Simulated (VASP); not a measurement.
# LiHf16Si16O64 (a cell with a defect) in VASP: single point with PBE

Aim: the single point of LiHf16Si16O64 (a cell with a defect) with PBE.

Program: VASP 6.6.1. These are calculated values, not measurements. Logs are shortened: lines on timing, memory, paths and dates and some standing lists are left out, and cuts for length are marked.

## 1. The cell of the first run

The cell holds a defect, 97 atoms: a = 11.159 Å, b = 11.159 Å, c = 11.159 Å, α = 106.89°, β = 106.89°, γ = 114.77°.

## 2. Single point, PBE

INCAR

```
PREC = Accurate
ENCUT = 520
EDIFF = 1E-6
ISMEAR = -1
SIGMA = 0.01
LREAL = Auto
LASPH = True
NELM = 100
ALGO = Normal
ISIF = 2
LWAVE = False
LCHARG = True
GGA = PE
LELF = True
LVHAR = True
NELECT = 610.0
NBANDS = 360
```

KPOINTS

```
Automatic mesh
0
Gamma
  1 1 1
```

POSCAR

```
LiHf16Si16O64
1.0
   -6.6465279200      6.6465279200      6.0147349600
    6.6465279200     -6.6465279200      6.0147349600
    6.6465279200      6.6465279200     -6.0147349600
Hf Si O Li
16 16 64 1
Direct
   -0.0010821108     -0.0030563747     -0.0024709142
    0.3741941046      0.1242001197      0.2499819485
   -0.0003267727     -0.0008057445      0.5001595630
    0.3753760852      0.1250422236      0.7508527851
   -0.0014855334      0.4998575047     -0.0024720426
    0.3755155857      0.6260964935      0.2489784170
   -0.0050712375      0.5006779357      0.5005818135
    0.3824246618      0.6321161578      0.7649426229
    0.5010704601      0.0023644379      0.0015195152
    0.8733669457      0.1221521671      0.2489730006
    0.5004154312      0.0002417254      0.5001898044
    0.8747457021      0.1244244727      0.7495528583
    0.5003427464      0.4984089548      0.0015055981
    0.8756596422      0.6250377355      0.2499687837
    0.5055412439      0.4991794261      0.5005697772
    0.8753322702      0.6250130027      0.7507757524
    0.1178967844      0.3676074635      0.2359042223
    0.2495189391      0.2492919032      0.0000094786
    0.1246898873      0.3749881664      0.7488963501
    0.2505225833      0.2480576121      0.5003945729
    0.1251940681      0.8748654093      0.2504836390
    0.2496771316      0.7518059183      0.0020606248
    0.1254219199      0.8749861374      0.7500545488
    0.2497548873      0.7515589931      0.5003860723
    0.6244817643      0.3741617446      0.2490404042
    0.7504042745      0.2499822436      0.0000019559
    0.6245362943      0.3743447627      0.7500529690
    0.7497513176      0.2488582889      0.4991340652
    0.6250264536      0.8746922972      0.2501534666
    0.7522624508      0.7495024384      0.0020429464
    0.6241398675      0.8732028400      0.7489122230
    0.7493036949      0.7495815843      0.4991592663
    0.0684645464      0.1599527651      0.4066481075
    0.0405498556      0.3795839388      0.3418146327
    0.0278736857      0.1871447386      0.1505693667
    0.2505727782      0.1587719902      0.0921745169
    0.3433287826      0.2499560461      0.4105514237
    0.3011717939      0.4615562853      0.3418441971
    0.1226125665      0.4627377457      0.1505770399
    0.3410896329      0.4320871443      0.0939914054
    0.0671020600      0.1588637297      0.9070157491
    0.0332510987      0.3767189254      0.8399673585
    0.0351844846      0.1925173827      0.6573262841
    0.2518490885      0.1591224788      0.5929504920
    0.3407858633      0.2485264149      0.9085457960
    0.3078816012      0.4672441305      0.8445261297
    0.1254877310      0.4663407339      0.6566971587
    0.3375083967      0.4322185984      0.5916940465
    0.0671056250      0.6598848997      0.4106023525
    0.0347229843      0.8763045691      0.3426774893
    0.0351018816      0.6922076747      0.1585009516
    0.2521179282      0.6607120894      0.0927232244
    0.3380976486      0.7459952807      0.4066527716
    0.3078528227      0.9656549192      0.3426778654
    0.1232688953      0.9655230116      0.1584882382
    0.3404821509      0.9338802450      0.0929449191
    0.0673894285      0.6602005996      0.9081263289
    0.0339358280      0.8751560211      0.8411600113
    0.0351829289      0.6919614082      0.6585765610
    0.2541302097      0.6587021956      0.5916701242
    0.3409187430      0.7505941454      0.9103920231
    0.3078090617      0.9649267407      0.8421627152
    0.1232867854      0.9649140331      0.6578428696
    0.3409944337      0.9330540094      0.5929629045
    0.5674207463      0.1589518386      0.4071926023
    0.5345380620      0.3762442110      0.3414876951
    0.5340397034      0.1920897369      0.1577223496
    0.7528083564      0.1611805099      0.0939836570
    0.8419244721      0.2498105072      0.4079128280
    0.8068766953      0.4645746652      0.3415217731
    0.6235961292      0.4649350188      0.1577275402
    0.8414936101      0.4326644390      0.0921797828
    0.5676762459      0.1592942256      0.9085457208
    0.5342546834      0.3765211250      0.8421420277
    0.5345107325      0.1922044145      0.6578776999
    0.7512987102      0.1583883896      0.5910895203
    0.8398265469      0.2474437949      0.9070005532
    0.8071350698      0.4653002761      0.8411792694
    0.6233247358      0.4658620707      0.6585354117
    0.8395991136      0.4319802737      0.5914849147
    0.5659035267      0.6574003213      0.4079272716
    0.5341712435      0.8755358668      0.3420342963
    0.5345123604      0.6919754768      0.1580371004
    0.7523545452      0.6583073964      0.0929249087
    0.8396490459      0.7475196654      0.4071592766
    0.8077647266      0.9657475129      0.3420154143
    0.6234197698      0.9653134663      0.1580512431
    0.8404745518      0.9312648121      0.0926843319
    0.5693629902      0.6590564373      0.9103721632
    0.5365556132      0.8765551629      0.8445246251
    0.5312010583      0.6896664273      0.6567470343
    0.7518137626      0.6587383994      0.5914272907
    0.8406195496      0.7471736922      0.9081139164
    0.8066538191      0.9625483723      0.8399654026
    0.6220929526      0.9640915912      0.6573338069
    0.8397354021      0.9320053071      0.5910935074
    0.2415180729      0.4911755662      0.4832159796
```

Potentials or basis: VASP PAW PBE potentials, release 64 (Hf_pv, Si, O, Li_sv).

The run is started by

```console
cat potpaw_PBE.64/Hf_pv/POTCAR potpaw_PBE.64/Si/POTCAR potpaw_PBE.64/O/POTCAR potpaw_PBE.64/Li_sv/POTCAR > POTCAR
mpirun -np 1 vasp_gam > vasp.out
```

OUTCAR:

```text
PREC = Accurate
   ENCUT = 520
   EDIFF = 1E-6
   ISMEAR = -1
   LREAL = Auto
   LASPH = True
   NELM = 100
   ISIF = 2
   GGA = PE
   NELECT = 610.0

 ion  position               nearest neighbor table
   1  0.999  0.997  0.998-  58 2.12  35 2.13  94 2.14  55 2.14  93 2.26  36 2.28  41 2.28  88 2.29
                            30 3.00  18 3.01  16 3.61  12 3.65   2 3.65  10 3.67
   2  0.374  0.124  0.250-  56 2.12  36 2.14  65 2.14  37 2.15  55 2.27  54 2.27  67 2.28  66 2.28
                            21 3.00  25 3.01  15 3.63   9 3.64  11 3.64   1 3.65
   3  1.000  0.999  0.500-  63 2.14  43 2.14  50 2.14  86 2.14  96 2.27  85 2.28  44 2.28  33 2.30
                            32 3.00  20 3.00  12 3.64  14 3.64  10 3.65   4 3.65
   4  0.375  0.125  0.751-  64 2.14  44 2.14  73 2.14  45 2.14  62 2.27  74 2.28  63 2.28  75 2.28
                            23 3.00  27 3.00   9 3.64  13 3.64  11 3.65   3 3.65
   5  0.999  0.500  0.998-  78 2.12  39 2.13  42 2.14  51 2.14  57 2.26  72 2.28  77 2.28  52 2.29
                            22 3.00  26 3.01  16 3.61  12 3.65  14 3.65   6 3.67
   6  0.376  0.626  0.249-  52 2.13  40 2.14  53 2.14  81 2.15  82 2.25  83 2.26  39 2.28  38 2.34
                            29 2.99  17 3.03  13 3.63  11 3.65   5 3.67  15 3.70
   7  0.995  0.501  0.501-  59 2.10  70 2.10  47 2.16  34 2.22  80 2.23  69 2.26  49 2.26  60 2.34
                            97 2.86  28 2.98  24 3.04  16 3.60  14 3.63  10 3.70   8 3.78
   8  0.382  0.632  0.765-  89 2.07  61 2.07  60 2.23  48 2.23  90 2.23  46 2.23  47 2.31  91 2.31
                            97 2.65  19 3.00  31 3.00   9 3.58  13 3.58  15 3.78   7 3.78
   9  0.501  0.002  0.002-  67 2.12  62 2.14  87 2.14  90 2.15  73 2.26  68 2.28  61 2.28  56 2.28
[... 93 lines left out ...]
  95  0.622  0.964  0.657-  31 1.64  11 2.14  12 2.29
  96  0.840  0.932  0.591-  32 1.64  12 2.14   3 2.27
  97  0.242  0.491  0.483-  60 1.83  48 1.83  34 1.88  38 1.88  17 2.32   8 2.65  20 2.82  24 2.82
                             7 2.86  15 2.86

  LATTYP: Found a body centered tetragonal cell.
 ALAT       =    13.2930558400
 C/A-ratio  =     0.9049439094

  Lattice vectors:

 A1 = (  -6.6465279200,   6.6465279200,   6.0147349600)
 A2 = (   6.6465279200,  -6.6465279200,   6.0147349600)
 A3 = (   6.6465279200,   6.6465279200,  -6.0147349600)

Analysis of symmetry for initial positions (statically):
=====================================================================
 Subroutine PRICEL returns:
 Original cell was already a primitive cell.

 Routine SETGRP: Setting up the symmetry group for a
 body centered tetragonal supercell.

 Subroutine GETGRP returns: Found  1 space group operations
 (whereof  1 operations were pure point group operations)
 out of a pool of 16 trial point group operations.

The static configuration has the point symmetry C_1 .

[... 288 lines left out ...]
   PSTRESS=    0.0 pullay stress
   NELECT =     610.0000    total number of electrons
   NUPDOWN=      -1.0000    fix difference up-down
   EMIN   =  10.00;   EMAX   =-10.00  energy-range for DOS
   EFERMI =   0.00;   METHOD = LEGACY
   ISMEAR =    -1;   SIGMA  =   0.01  broadening in eV -4-tet -1-fermi 0-gaus
   EFERMI_NEDOS =   21; number of points for ismear=-14 and -15
   IALGO  =     38    algorithm
   IMIX   =      4    mixing-type and parameters
     AMIX     =   0.40;   BMIX     =  1.00
     AMIX_MAG =   1.60;   BMIX_MAG =  1.00
  volume/ion in A,a.u.               =      10.96        73.94
  Fermi-wavevector in a.u.,A,eV,Ry     =   1.360492  2.570957 25.183555  1.850939
  Thomas-Fermi vector in A             =   2.487150
   LORBIT       =      0    0 simple, 1 ext, 2 COOP (PROOUT), +10 PAW based schemes
   GGA     = PE    functional components
   LHFCALC =     F    Hartree Fock is set to
   AEXX    =    0.0000 exact exchange contribution
   IVDW    =     0    specifies the selected vdW correction
   LEPSILON=     F    determine dielectric tensor
   LRPA    =     F    only Hartree local field effects (RPA)
 non-spin polarized calculation
  energy-cutoff  :      520.00
  volume of cell :     1062.84
 maximum number of plane-waves:     14334
 NGX is ok and might be reduce to    84
   NGX = 41   NGY = 41   NGZ = 41

 number of electron     610.0000073 magnetization

 Free energy of the ion-electron system (eV)
  ---------------------------------------------------
  ext. energy  EPLUGINS =         0.00000000
  ---------------------------------------------------
  free energy    TOTEN  =      -877.39302749 eV

  energy without entropy =     -877.39302749  energy(sigma->0) =     -877.39302749

 E-fermi :   3.4650     XC(G=0): -10.9506

 val. band max:        3.1069175510   @ k =   0.0000   0.0000   0.0000
 cond. band min:       8.2846269958   @ k =   0.0000   0.0000   0.0000
 fundamental gap:      5.1777094448
 Fermi energy:         3.4649531536

 k-point     1 :       0.0000    0.0000    0.0000
  band No.  band energies     occupation
      1     -39.7649      2.00000
      2     -26.4817      2.00000
      3     -26.4461      2.00000
      4     -26.4313      2.00000
      5     -26.4242      2.00000
      6     -26.4008      2.00000
[... 309 lines left out ...]
    316       8.7494      0.00000
    317       8.7943      0.00000
 [bands above 317 left out]

------------------------ aborting loop because EDIFF is reached ----------------------------------------

  FORCE on cell =-STRESS in cart. coord.  units (eV):
  Direction    XX          YY          ZZ          XY          YZ          ZX
  --------------------------------------------------------------------------------------
  -------------------------------------------------------------------------------------
  Total      -14.5347404    -14.5163173    -14.9405963      0.7119660     -0.2991460      0.2973963
  in kB      -21.9104707    -21.8826987    -22.5222804      1.0732570     -0.4509492      0.4483116
  external PRESSURE =     -22.1051500 kB  Pullay stress =       0.0000000 kB

 VOLUME and BASIS-vectors are now :
 -----------------------------------------------------------------------------
  energy-cutoff  :      520.00
  volume of cell :     1062.84
      direct lattice vectors                 reciprocal lattice vectors
    -6.646527920  6.646527920  6.014734960     0.000000000  0.075227247  0.083129182
     6.646527920 -6.646527920  6.014734960     0.075227247  0.000000000  0.083129182
     6.646527920  6.646527920 -6.014734960     0.075227247  0.075227247  0.000000000

 POSITION                                       TOTAL-FORCE (eV/Angst)
 -----------------------------------------------------------------------------------
      6.61698      6.64323      6.00470         0.004149     -0.002845     -0.001361
     -0.00008      3.32310      1.49413        -0.011419      0.004823     -0.001568
      3.32114      3.32751      9.01433         0.002464      0.005377     -0.006918
      3.32671      6.65442     -1.50630         0.001549      0.000833      0.002140
      3.31576      9.94443      3.01244        -0.001894      0.004542      0.001975
      3.32033     -0.01065      4.52689        -0.001834     -0.017813      0.016218
[... 89 lines left out ...]
      4.54199      3.31545      7.10128         0.124222      0.000125      0.131066
      4.87106      1.55235      1.50054         0.006642      0.007024     -0.000470
 -----------------------------------------------------------------------------------
    total drift:                               -0.016876     -0.024296      0.001041

  FREE ENERGIE OF THE ION-ELECTRON SYSTEM (eV)
  ---------------------------------------------------
  free  energy   TOTEN  =      -877.3930274866 eV

  energy  without entropy=     -877.3930274866  energy(sigma->0) =     -877.39302749
```

Run time: 19 min. Hardware: 1 thread of Intel Xeon 8259CL, shared host; peak memory 1.3 GiB.

Results:

```
Free energy   : -877.3930 eV
Largest force : 0.196 eV/Å
```

Forces in eV/Å, atoms in the order of the input:
```
Hf   0.004 -0.003 -0.001
Hf  -0.011  0.005 -0.002
Hf   0.002  0.005 -0.007
Hf   0.002  0.001  0.002
Hf  -0.002  0.005  0.002
Hf  -0.002 -0.018  0.016
Hf   0.037 -0.026 -0.024
Hf   0.043  0.045  0.000
Hf   0.005 -0.003 -0.001
Hf  -0.020 -0.003 -0.019
Hf   0.003  0.002  0.006
Hf  -0.002 -0.002  0.001
Hf  -0.003  0.004  0.002
Hf   0.005 -0.009  0.004
Hf  -0.027  0.039  0.026
Hf   0.008  0.007  0.003
Si   0.005  0.009  0.001
Si   0.000 -0.004 -0.004
Si   0.001  0.005 -0.008
Si  -0.002  0.002  0.000
Si   0.001 -0.002  0.000
Si  -0.004 -0.001  0.002
Si   0.000  0.004 -0.001
Si   0.001 -0.004  0.006
Si   0.001 -0.004  0.002
Si  -0.002 -0.001  0.004
Si   0.000  0.003  0.005
Si   0.002  0.004  0.001
Si   0.003  0.001  0.003
Si  -0.001 -0.003  0.000
Si   0.005  0.003  0.010
Si  -0.005  0.000 -0.004
O   -0.002 -0.128 -0.124
O    0.097 -0.019 -0.122
O   -0.141  0.009 -0.135
O   -0.001  0.125 -0.131
O   -0.122 -0.003  0.135
O   -0.020  0.094  0.119
O    0.007 -0.139  0.134
O    0.120  0.000  0.133
O    0.003 -0.127 -0.129
O    0.127 -0.002 -0.126
O   -0.128 -0.001 -0.126
O    0.002  0.132 -0.134
O   -0.124  0.002  0.135
O    0.006  0.112  0.139
O    0.001 -0.114  0.117
O    0.085  0.026  0.100
O   -0.006 -0.120 -0.132
O    0.124 -0.001 -0.127
O   -0.123 -0.002 -0.127
O   -0.001  0.132 -0.128
O   -0.127 -0.002  0.122
O   -0.002  0.129  0.129
O   -0.003 -0.124  0.130
O    0.133 -0.001  0.135
O   -0.001 -0.126 -0.132
O    0.130  0.004 -0.136
O   -0.134 -0.005 -0.131
O    0.027  0.083 -0.101
O   -0.144  0.008  0.132
O    0.003  0.130  0.130
O    0.000 -0.131  0.129
O    0.134  0.003  0.137
O    0.000 -0.127 -0.130
O    0.144  0.006 -0.128
O   -0.136  0.003 -0.131
O   -0.002  0.123 -0.136
O   -0.117 -0.002  0.134
O    0.005  0.141  0.124
O    0.000 -0.132  0.127
O    0.124 -0.001  0.129
O    0.002 -0.125 -0.136
O    0.129  0.002 -0.133
O   -0.131 -0.002 -0.132
O   -0.001  0.124 -0.133
O   -0.124  0.004  0.129
O    0.003  0.129  0.132
O   -0.005 -0.137  0.130
O    0.110 -0.002  0.144
O    0.000 -0.117 -0.133
O    0.124 -0.002 -0.137
O   -0.122  0.001 -0.134
O    0.000  0.129 -0.132
O   -0.123  0.000  0.130
O   -0.001  0.125  0.137
O    0.002 -0.125  0.136
O    0.135  0.001  0.128
O    0.008 -0.142 -0.134
O    0.113  0.006 -0.139
O   -0.117 -0.002 -0.121
O    0.002  0.111 -0.145
O   -0.124 -0.001  0.133
O    0.000  0.128  0.126
O    0.001 -0.131  0.126
O    0.124  0.000  0.131
Li   0.007  0.007  0.000
```

Caveat: the k points lie up to 0.70 Å⁻¹ apart; the cell carries a net charge on a neutralising background, which shifts energy and pressure; the cell is charged against a uniform background, so pressure and absolute levels hang on convention; the cutoff is under 1.25 times the usual one of these potentials, so pressure, stress and relaxed cells hold a basis-set (Pulay) error; spin-orbit coupling is left out, which moves the levels of the heavy elements.
